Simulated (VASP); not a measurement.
# GaAs: convergence, band structure

GaAs, F-43m (no. 216), 2 atoms in the cell. R2SCANh; PAW potentials As, Ga_d (PBE set). VASP 6.6.1.

Wanted: band energies at the path's corners within 0.02 eV; smallest gap over path and mesh within 0.01 eV.

What the run is for: bands; Accuracy asked: standard; Route: KPOINTS_OPT.

Band energies at the path's corners: counted from the valence top.

POSCAR:
```
GaAs
1.0
    0.0000000000      2.8268500000      2.8268500000
    2.8268500000      0.0000000000      2.8268500000
    2.8268500000      2.8268500000      0.0000000000
As Ga
1 1
Direct
    0.7500000000      0.7500000000      0.7500000000
    0.0000000000      0.0000000000      0.0000000000
```

The series start from Plane-wave cutoff (eV): 330; k-point mesh: 4 × 4 × 4; k points a path segment: 6; Electronic threshold (eV): 1e-6; Precision mode (PREC): Accurate; Bands in all (NBANDS): 21; FFT grid for exact exchange (PRECFOCK): Fast; Reduction of the exchange mesh (NKRED): 1. Each series keeps the choices made before it, and each single choice may use up half of a tolerance. Times cover all steps of a run.

## Plane-wave cutoff (eV)

| Plane-wave cutoff (eV) | Band energies at the path's corners, largest deviation (eV) | Smallest gap over path and mesh (eV) | Time (s) |
|---|---|---|---|
| 230 | 0.010 | 1.537 | 581 |
| 280 | 0.001 | 1.540 | 879 |
| 330 | 0.001 | 1.540 | 928 |
| 370 | 0.000 | 1.541 | 1202 |
| 460 | 0.001 | 1.541 | 1490 |
| 580 (reference) | 0.000 | 1.540 | 2612 |

Chosen: 230, the loosest value from which every tighter one stays within half of the tolerance.

## k-point mesh

| k-point mesh | Band energies at the path's corners, largest deviation (eV) | Smallest gap over path and mesh (eV) | Time (s) |
|---|---|---|---|
| 2 × 2 × 2 | 0.209 | 1.695 | 102 |
| 4 × 4 × 4 | 0.051 | 1.537 | 581 |
| 6 × 6 × 6 (reference) | 0.000 | 1.486 | 1956 |

Chosen: 6 × 6 × 6; the next looser run is off by more than half of the tolerance, so convergence isn't shown beyond this value.

Also changed on the way, by series that aren't shown: k points a path segment: 4.

The choices weren't compared together with a run at all the tightest settings, so their joint error isn't shown.

## The input

INCAR.step1:
```
SYSTEM = GaAs
  ISMEAR = 0
  SIGMA = 0.03
  LWAVE = .True.
  LCHARG = .False.
  NBANDS = 21
  PREC = Accurate
  LASPH = .True.
  LREAL = .False.
  ALGO = Normal
  EDIFF = 1E-6
  NELM = 120
  GGA_COMPAT = .False.
  ENCUT = 230
  EFERMI = MIDGAP
  GGA = PE
```

INCAR.step2, as INCAR.step1 but for:
```
- LWAVE = .True.
- GGA = PE
+ METAGGA = R2SCAN
+ LHFCALC = .True.
+ AEXX = 0.1
+ LWAVE = .False.
+ LMIXTAU = .True.
+ PRECFOCK = Fast
+ HFRCUT = -1
+ ISTART = 1
```

KPOINTS:
```
Automatic mesh
0
Gamma
  6 6 6
  0 0 0
```

KPOINTS_OPT:
```
path GXWKGLUWLK,UX
4
line-mode
reciprocal
 0.0000000000  0.0000000000  0.0000000000  G
 0.5000000000  0.0000000000  0.5000000000  X

 0.5000000000  0.0000000000  0.5000000000  X
 0.5000000000  0.2500000000  0.7500000000  W

 0.5000000000  0.2500000000  0.7500000000  W
 0.3750000000  0.3750000000  0.7500000000  K

 0.3750000000  0.3750000000  0.7500000000  K
 0.0000000000  0.0000000000  0.0000000000  G

 0.0000000000  0.0000000000  0.0000000000  G
 0.5000000000  0.5000000000  0.5000000000  L

 0.5000000000  0.5000000000  0.5000000000  L
 0.6250000000  0.2500000000  0.6250000000  U

 0.6250000000  0.2500000000  0.6250000000  U
 0.5000000000  0.2500000000  0.7500000000  W

 0.5000000000  0.2500000000  0.7500000000  W
 0.5000000000  0.5000000000  0.5000000000  L

 0.5000000000  0.5000000000  0.5000000000  L
 0.3750000000  0.3750000000  0.7500000000  K

 0.6250000000  0.2500000000  0.6250000000  U
 0.5000000000  0.0000000000  0.5000000000  X
```

Commands (each step's output is kept before the next begins):
```
cat potpaw_PBE.64/As/POTCAR potpaw_PBE.64/Ga_d/POTCAR > POTCAR
cp INCAR.step1 INCAR
mpirun -np 1 vasp_std > vasp.out
cp INCAR.step2 INCAR
mpirun -np 1 vasp_std > vasp.out
```

The chosen input took VASP 6.6.1 1644 s on 1 core (Intel Xeon Platinum 8259CL @ 2.50GHz (Skylake/Cascade Lake)), a shared host.

## An input that fails: fixed density with a functional that needs orbitals, with further changes

VASP's message: Calculations where the Fock exchange is evaluated cannot be run with ICHARG>10. This includes hybrid-functional calculations, Hartree-Fock calculations, etc. Mind: To restart such a calculation, you need to provide the WAVECAR ….

Changes against the starting input:
```
(step 1)
- LWAVE = True
- LCHARG = False
- NELM = 120
- GGA = PE
+ METAGGA = R2SCAN
+ LHFCALC = True
+ AEXX = 0.1
+ LWAVE = False
+ LCHARG = True
+ NELM = 66
+ LMIXTAU = True
+ PRECFOCK = Fast
+ HFRCUT = -1
+ ISTART = 1
(step 2)
- NELM = 120
+ NELM = 66
+ ICHARG = 11
```
